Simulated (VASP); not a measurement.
# CeSi3Ru (I4mm) in VASP: single point with LDA

Aim: the single point of CeSi3Ru with LDA.

All numbers are computed with VASP 6.6.1; they aren't measurements. Logs are shortened: lines on timing, memory, paths and dates and some standing lists are left out, and cuts for length are marked.

### 1 The cell of the first run

The structure is tetragonal, space group I4mm (No. 107). The conventional cell has a = 4.126 Å, b = 4.126 Å, c = 9.862 Å, α = 90.00°, β = 90.00°, γ = 90.00°. Within 4.2 Å of Ce (site symmetry 4mm) lie 13 Si at 3.01 to 4.18 Å and 5 Ru at 3.31 to 3.38 Å and 4 Ce at 4.13 Å. Within 3.1 Å of Si (site symmetry 2mm) lie 2 Ru at 2.33 Å and 6 Si at 2.58 to 2.92 Å and 2 Ce at 3.09 Å. Within 3.1 Å of Si (site symmetry 4mm) lie 1 Ru at 2.31 Å and 4 Si at 2.58 Å and 4 Ce at 3.01 Å. Ru (site symmetry 4mm) has 5 Si at 2.31 to 2.33 Å within 3.0 Å.

### 2 Single point, LDA

File POSCAR:

```
CeSi3Ru
1.0
   -2.0631442934      2.0631442934      4.9310174673
    2.0631442934     -2.0631442934      4.9310174673
    2.0631442934      2.0631442934     -4.9310174673
Ce Si Ru
1 3 1
Direct
    0.4241138233      0.4241138233      0.0000000000
    0.1570081338      0.6570081338      0.5000000000
    0.6570081338      0.1570081338      0.5000000000
    0.0002815373      0.0002815373      0.0000000000
    0.7665309018      0.7665309018      0.0000000000
```

File INCAR.step1:

```
PREC = Accurate
ENCUT = 520
EDIFF = 1E-6
ISMEAR = 0
SIGMA = 0.1
LREAL = False
LASPH = True
NELM = 60
ALGO = Normal
ISIF = 2
LWAVE = False
LCHARG = True
LMAXMIX = 6
NBANDS = 27
```

File KPOINTS.step1:

```
regular mesh
0
Gamma
  10 10 10
```

File INCAR.step2:

```
PREC = Accurate
ENCUT = 520
EDIFF = 1E-6
ISMEAR = -5
SIGMA = 0.1
LREAL = False
LASPH = True
NELM = 60
ALGO = Normal
ISIF = 2
LWAVE = False
LCHARG = False
LMAXMIX = 6
LORBIT = 10
NBANDS = 27
NEDOS = 2001
ICHARG = 11
```

File KPOINTS.step2:

```
regular mesh
0
Gamma
  15 15 15
```

Potentials or basis: VASP PAW LDA potentials, release 64 (Ce, Si, Ru_pv).

Started as:

```bash
> cat potpaw_LDA.64/Ce/POTCAR potpaw_LDA.64/Si/POTCAR potpaw_LDA.64/Ru_pv/POTCAR > POTCAR
> cp INCAR.step1 INCAR
> cp KPOINTS.step1 KPOINTS
> mpirun -np 1 vasp_std > vasp.out
> cp INCAR.step2 INCAR
> cp KPOINTS.step2 KPOINTS
> mpirun -np 1 vasp_std > vasp.out
```

OUTCAR:

```text
PREC = Accurate
   ENCUT = 520
   EDIFF = 1E-6
   ISMEAR = -5
   LREAL = False
   LASPH = True
   NELM = 60
   ISIF = 2
   LORBIT = 10
   ICHARG = 11

 ion  position               nearest neighbor table
   1  0.424  0.424  0.000-   4 3.01   4 3.01   4 3.01   4 3.01   2 3.09   2 3.09   3 3.09   3 3.09

   2  0.157  0.657  0.500-   5 2.33   5 2.33   4 2.58   4 2.58   3 2.92   3 2.92   3 2.92   3 2.92
                             1 3.09   1 3.09
   3  0.657  0.157  0.500-   5 2.33   5 2.33   4 2.58   4 2.58   2 2.92   2 2.92   2 2.92   2 2.92
                             1 3.09   1 3.09
   4  0.000  0.000  0.000-   5 2.31   2 2.58   3 2.58   2 2.58   3 2.58   1 3.01   1 3.01   1 3.01
                             1 3.01
   5  0.767  0.767  0.000-   4 2.31   3 2.33   2 2.33   3 2.33   2 2.33

  LATTYP: Found a body centered tetragonal cell.
 ALAT       =     4.1262885868
 C/A-ratio  =     2.3900497329

  Lattice vectors:

 A1 = (  -2.0631442934,   2.0631442934,   4.9310174673)
 A2 = (   2.0631442934,  -2.0631442934,   4.9310174673)
 A3 = (   2.0631442934,   2.0631442934,  -4.9310174673)

Analysis of symmetry for initial positions (statically):
=====================================================================
 Subroutine PRICEL returns:
 Original cell was already a primitive cell.

 Routine SETGRP: Setting up the symmetry group for a
 body centered tetragonal supercell.

 Subroutine GETGRP returns: Found  8 space group operations
 (whereof  8 operations were pure point group operations)
 out of a pool of 16 trial point group operations.

The static configuration has the point symmetry C_4v.

Analysis of symmetry for dynamics (positions and initial velocities):
=====================================================================
 Subroutine PRICEL returns:
 Original cell was already a primitive cell.

 Routine SETGRP: Setting up the symmetry group for a
 body centered tetragonal supercell.

 Subroutine GETGRP returns: Found  8 space group operations
 (whereof  8 operations were pure point group operations)
 out of a pool of 16 trial point group operations.

The dynamic configuration has the point symmetry C_4v.

 Subroutine INISYM returns: Found  8 space group operations
 (whereof  8 operations are pure point group operations),
 and found     1 'primitive' translations

----------------------------------------------------------------------------------------

                                     Primitive cell

  volume of cell :      83.9568

  direct lattice vectors                    reciprocal lattice vectors
    -2.063144293  2.063144293  4.931017467     0.000000000  0.242348536  0.101398951
     2.063144293 -2.063144293  4.931017467     0.242348536  0.000000000  0.101398951
     2.063144293  2.063144293 -4.931017467     0.242348536  0.242348536  0.000000000

  length of vectors
     5.729577822  5.729577822  5.729577822     0.262706225  0.262706225  0.342732587

  position of ions in fractional coordinates (direct lattice)
     0.424113823  0.424113823  0.000000000
     0.157008134  0.657008134  0.500000000
     0.657008134  0.157008134  0.500000000
     0.000281537  0.000281537  0.000000000
     0.766530902  0.766530902  0.000000000

  ion indices of the primitive-cell ions
   primitive index   ion index
                 1           1
                 2           2
                 3           3
                 4           4
                 5           5

----------------------------------------------------------------------------------------

 KPOINTS: regular mesh

Automatic generation of k-mesh.
 Grid dimensions read from file:
 generate k-points for:   15   15   15

 Generating k-lattice:

  Cartesian coordinates                     Fractional coordinates (reciprocal lattice)
     0.000000000  0.016156569  0.006759930     0.066666667 -0.000000000  0.000000000
     0.016156569  0.000000000  0.006759930    -0.000000000  0.066666667  0.000000000
     0.016156569  0.016156569  0.000000000     0.000000000  0.000000000  0.066666667

  Length of vectors
     0.017513748  0.017513748  0.022848839

  Shift w.r.t. Gamma in fractional coordinates (k-lattice)
     0.000000000  0.000000000  0.000000000

 TETIRR: Found   4311 inequivalent tetrahedra from    20250

 Subroutine IBZKPT returns following result:
 ===========================================

 Found    288 irreducible k-points:

 Following reciprocal coordinates:
            Coordinates               Weight
  0.000000  0.000000  0.000000      1.000000
  0.066667 -0.000000  0.000000      8.000000
  0.133333  0.000000  0.000000      8.000000
  0.200000  0.000000 -0.000000      8.000000
  0.266667  0.000000  0.000000      8.000000
  0.333333 -0.000000  0.000000      8.000000
[... 16 lines left out ...]
  0.133333  0.133333  0.000000      8.000000
  0.200000  0.133333 -0.000000     16.000000
 [... further k-points ...]
   k-points           NKPTS =    288   k-points in BZ     NKDIM =    288   number of bands    NBANDS=     27
   number of dos      NEDOS =   2001   number of ions     NIONS =      5
   total plane-waves  NPLWV = 110592
   dimension x,y,z NGX =    48 NGY =   48 NGZ =   48
   dimension x,y,z NGXF=    96 NGYF=   96 NGZF=   96
   ions per type =               1   3   1
   NGX,Y,Z   is equivalent  to a cutoff of  13.93, 13.93, 13.93 a.u.
   NGXF,Y,Z  is equivalent  to a cutoff of  27.85, 27.85, 27.85 a.u.
 SYSTEM =  unknown system
   PREC   = accura    normal or accurate (medium, high low for compatibility)
   ISTART =      0    job   : 0-new  1-cont  2-samecut
   ICHARG =     11    charge: 1-file 2-atom 10-const
   ISPIN  =      1    spin polarized calculation?
   LNONCOLLINEAR =      F non collinear calculations
   LSORBIT =      F    spin-orbit coupling
   LASPH  =      T    aspherical Exc in radial PAW
   ENCUT  =  520.0 eV  38.22 Ry    6.18 a.u.  10.65 10.65 10.65*2*pi/ulx,y,z
   NELM   =     60;   NELMIN=  2; NELMDL=  0     # of ELM steps
   EDIFF  = 0.1E-05   stopping-criterion for ELM
   LREAL  =      F    real-space projection
   EDIFFG = 0.1E-04   stopping-criterion for IOM
   NSW    =      0    number of steps for IOM
   IBRION =     -1    ionic relax: 0-MD 1-quasi-New 2-CG
   NFREE  =      0    steps in history (QN), initial steepest desc. (CG)
   ISIF   =      2    stress and relaxation
   ISYM   =      2    0-nonsym 1-usesym 2-fastsym
   POTIM  = 0.5000    time-step for ionic-motion
   TEBEG  =    0.0;   TEEND  =   0.0 temperature during run
   PSTRESS=    0.0 pullay stress
   NELECT =      38.0000    total number of electrons
   NUPDOWN=      -1.0000    fix difference up-down
   EMIN   =  10.00;   EMAX   =-10.00  energy-range for DOS
   EFERMI =   0.00;   METHOD = LEGACY
   ISMEAR =    -5;   SIGMA  =   0.10  broadening in eV -4-tet -1-fermi 0-gaus
   EFERMI_NEDOS =   21; number of points for ismear=-14 and -15
   IALGO  =     38    algorithm
   IMIX   =      4    mixing-type and parameters
     AMIX     =   0.40;   BMIX     =  1.00
     AMIX_MAG =   1.60;   BMIX_MAG =  1.00
  volume/ion in A,a.u.               =      16.79       113.31
  Fermi-wavevector in a.u.,A,eV,Ry     =   1.256948  2.375288 21.496107  1.579919
  Thomas-Fermi vector in A             =   2.390631
   LORBIT       =     10    0 simple, 1 ext, 2 COOP (PROOUT), +10 PAW based schemes
   GGA     = CA    functional components
   LHFCALC =     F    Hartree Fock is set to
   AEXX    =    0.0000 exact exchange contribution
   IVDW    =     0    specifies the selected vdW correction
   LEPSILON=     F    determine dielectric tensor
   LRPA    =     F    only Hartree local field effects (RPA)
 non-spin polarized calculation
 Fermi weights with tetrahedron method with Bloechl corrections
  energy-cutoff  :      520.00
  volume of cell :       83.96
 maximum number of plane-waves:      2291
 NGX is ok and might be reduce to    48

 number of electron      38.0000001 magnetization

 Free energy of the ion-electron system (eV)
  ---------------------------------------------------
  ext. energy  EPLUGINS =         0.00000000
  ---------------------------------------------------
  free energy    TOTEN  =       -39.11615775 eV

  energy without entropy =      -39.11615775  energy(sigma->0) =      -39.11615775

 E-fermi :   9.7633     XC(G=0): -11.7405

 val. band max:        9.7804287177   @ k =  -0.1333  -0.1333   0.1333
 cond. band min:       9.7565947830   @ k =  -0.4667   0.0667  -0.0000
 fundamental gap:     -0.0238339347
 Fermi energy:         9.7633114814

 k-point     1 :       0.0000    0.0000    0.0000
  band No.  band energies     occupation
      1     -32.3999      2.00000
      2     -32.3818      2.00000
      3     -32.3818      2.00000
      4     -24.4542      2.00000
      5      -7.5243      2.00000
      6      -7.2588      2.00000
[... 19 lines left out ...]
     26      11.4608      0.00000
     27      11.4968      0.00000

 k-point     2 :       0.0667   -0.0000    0.0000
  band No.  band energies     occupation
      1     -32.3998      2.00000
      2     -32.3821      2.00000
      3     -32.3818      2.00000
      4     -24.4532      2.00000
      5      -7.5238      2.00000
      6      -7.2794      2.00000
[... 19 lines left out ...]
     26      11.1557      0.00000
     27      11.2618      0.00000

 k-point     3 :       0.1333    0.0000    0.0000
  band No.  band energies     occupation
      1     -32.3998      2.00000
      2     -32.3829      2.00000
      3     -32.3817      2.00000
      4     -24.4505      2.00000
      5      -7.5228      2.00000
      6      -7.3360      2.00000
[... 19 lines left out ...]
     26      10.8724      0.00000
     27      10.9111      0.00000

 k-point     4 :       0.2000    0.0000   -0.0000
  band No.  band energies     occupation
      1     -32.3996      2.00000
      2     -32.3842      2.00000
      3     -32.3817      2.00000
      4     -24.4467      2.00000
      5      -7.5245      2.00000
      6      -7.4127      2.00000
[... 19 lines left out ...]
     26      10.6857      0.00000
     27      10.6890      0.00000

 k-point     5 :       0.2667    0.0000    0.0000
  band No.  band energies     occupation
      1     -32.3995      2.00000
      2     -32.3856      2.00000
      3     -32.3816      2.00000
      4     -24.4423      2.00000
      5      -7.5482      2.00000
      6      -7.4745      2.00000
[... 19 lines left out ...]
     26      10.5934      0.00000
     27      10.6311      0.00000

 k-point     6 :       0.3333   -0.0000    0.0000
  band No.  band energies     occupation
      1     -32.3993      2.00000
      2     -32.3870      2.00000
      3     -32.3815      2.00000
      4     -24.4380      2.00000
      5      -7.6123      2.00000
      6      -7.4879      2.00000
[... 444 lines left out ...]
      1     -32.3997      2.00000
      2     -32.3829      2.00000
      3     -32.3820      2.00000
      4     -24.4497      2.00000
      5      -7.5163      2.00000
      6      -7.3345      2.00000
[... 19 lines left out ...]
     26      10.6810      0.00000
     27      11.0961      0.00000

 k-point    22 :      -0.0667    0.0667    0.0000
  band No.  band energies     occupation
      1     -32.3998      2.00000
      2     -32.3821      2.00000
      3     -32.3821      2.00000
      4     -24.4523      2.00000
      5      -7.5201      2.00000
      6      -7.2816      2.00000
[... 19 lines left out ...]
     26      10.9072      0.00000
     27      11.3525      0.00000

 k-point    23 :       0.1333    0.1333    0.0000
  band No.  band energies     occupation
      1     -32.3997      2.00000
      2     -32.3829      2.00000
      3     -32.3828      2.00000
      4     -24.4470      2.00000
      5      -7.5305      2.00000
      6      -7.3376      2.00000
[... 19 lines left out ...]
     26      10.6386      0.00000
     27      11.1572      0.00000

 k-point    24 :       0.2000    0.1333   -0.0000
  band No.  band energies     occupation
      1     -32.3995      2.00000
      2     -32.3841      2.00000
      3     -32.3828      2.00000
      4     -24.4432      2.00000
      5      -7.5329      2.00000
      6      -7.4024      2.00000
[... 19 lines left out ...]
     26      10.6037      0.00000
     27      11.0351      0.00000

 [... further k-points ...]

------------------------ aborting loop because EDIFF is reached ----------------------------------------

  FORCE on cell =-STRESS in cart. coord.  units (eV):
  Direction    XX          YY          ZZ          XY          YZ          ZX
  --------------------------------------------------------------------------------------
  -------------------------------------------------------------------------------------
  Total       -0.6352990     -0.6352990     -0.8671955      0.0000000      0.0000000      0.0000000
  in kB      -12.1236395    -12.1236395    -16.5490035      0.0000000      0.0000000      0.0000000
  external PRESSURE =     -13.5987609 kB  Pullay stress =       0.0000000 kB

 VOLUME and BASIS-vectors are now :
 -----------------------------------------------------------------------------
  energy-cutoff  :      520.00
  volume of cell :       83.96
      direct lattice vectors                 reciprocal lattice vectors
    -2.063144293  2.063144293  4.931017467     0.000000000  0.242348536  0.101398951
     2.063144293 -2.063144293  4.931017467     0.242348536  0.000000000  0.101398951
     2.063144293  2.063144293 -4.931017467     0.242348536  0.242348536  0.000000000

 POSITION                                       TOTAL-FORCE (eV/Angst)
 -----------------------------------------------------------------------------------
      0.00000      0.00000      4.18263         0.000000      0.000000      0.139629
      2.06314      0.00000      1.54842        -0.000000     -0.000000     -0.055387
      0.00000      2.06314      1.54842        -0.000000     -0.000000     -0.055387
      0.00000      0.00000      0.00278        -0.000000     -0.000000      0.023966
      0.00000      0.00000      7.55955        -0.000000     -0.000000     -0.052821
 -----------------------------------------------------------------------------------
    total drift:                               -0.000000     -0.000000      0.005578

  FREE ENERGIE OF THE ION-ELECTRON SYSTEM (eV)
  ---------------------------------------------------
  free  energy   TOTEN  =       -39.1161577543 eV

  energy  without entropy=      -39.1161577543  energy(sigma->0) =      -39.11615775

 total charge

# of ion       s       p       d       f       tot
--------------------------------------------------
    1        2.029   5.704   0.920   1.027   9.680
    2        0.781   0.867   0.000   0.000   1.649
    3        0.781   0.867   0.000   0.000   1.649
    4        0.791   0.909   0.000   0.000   1.700
    5        0.405   6.340   6.309   0.000  13.054
--------------------------------------------------
tot          4.788  14.688   7.228   1.027  27.731
```

It took 16 min on 1 thread of Intel Xeon 6975P-C (Granite Rapids), shared host; peak memory 0.81 GiB.

What came out:

* Valence electrons inside the program's atomic spheres: Ce 9.68; Si 1.65, 1.70 (each value once); Ru 13.05

Caveat: spin-orbit coupling is left out, which moves the levels of the heavy elements; semilocal functionals describe open f shells poorly, which spoils levels, moments and volumes. Spin polarisation is off, so any magnetic state and its effect on volume and gap are missing.
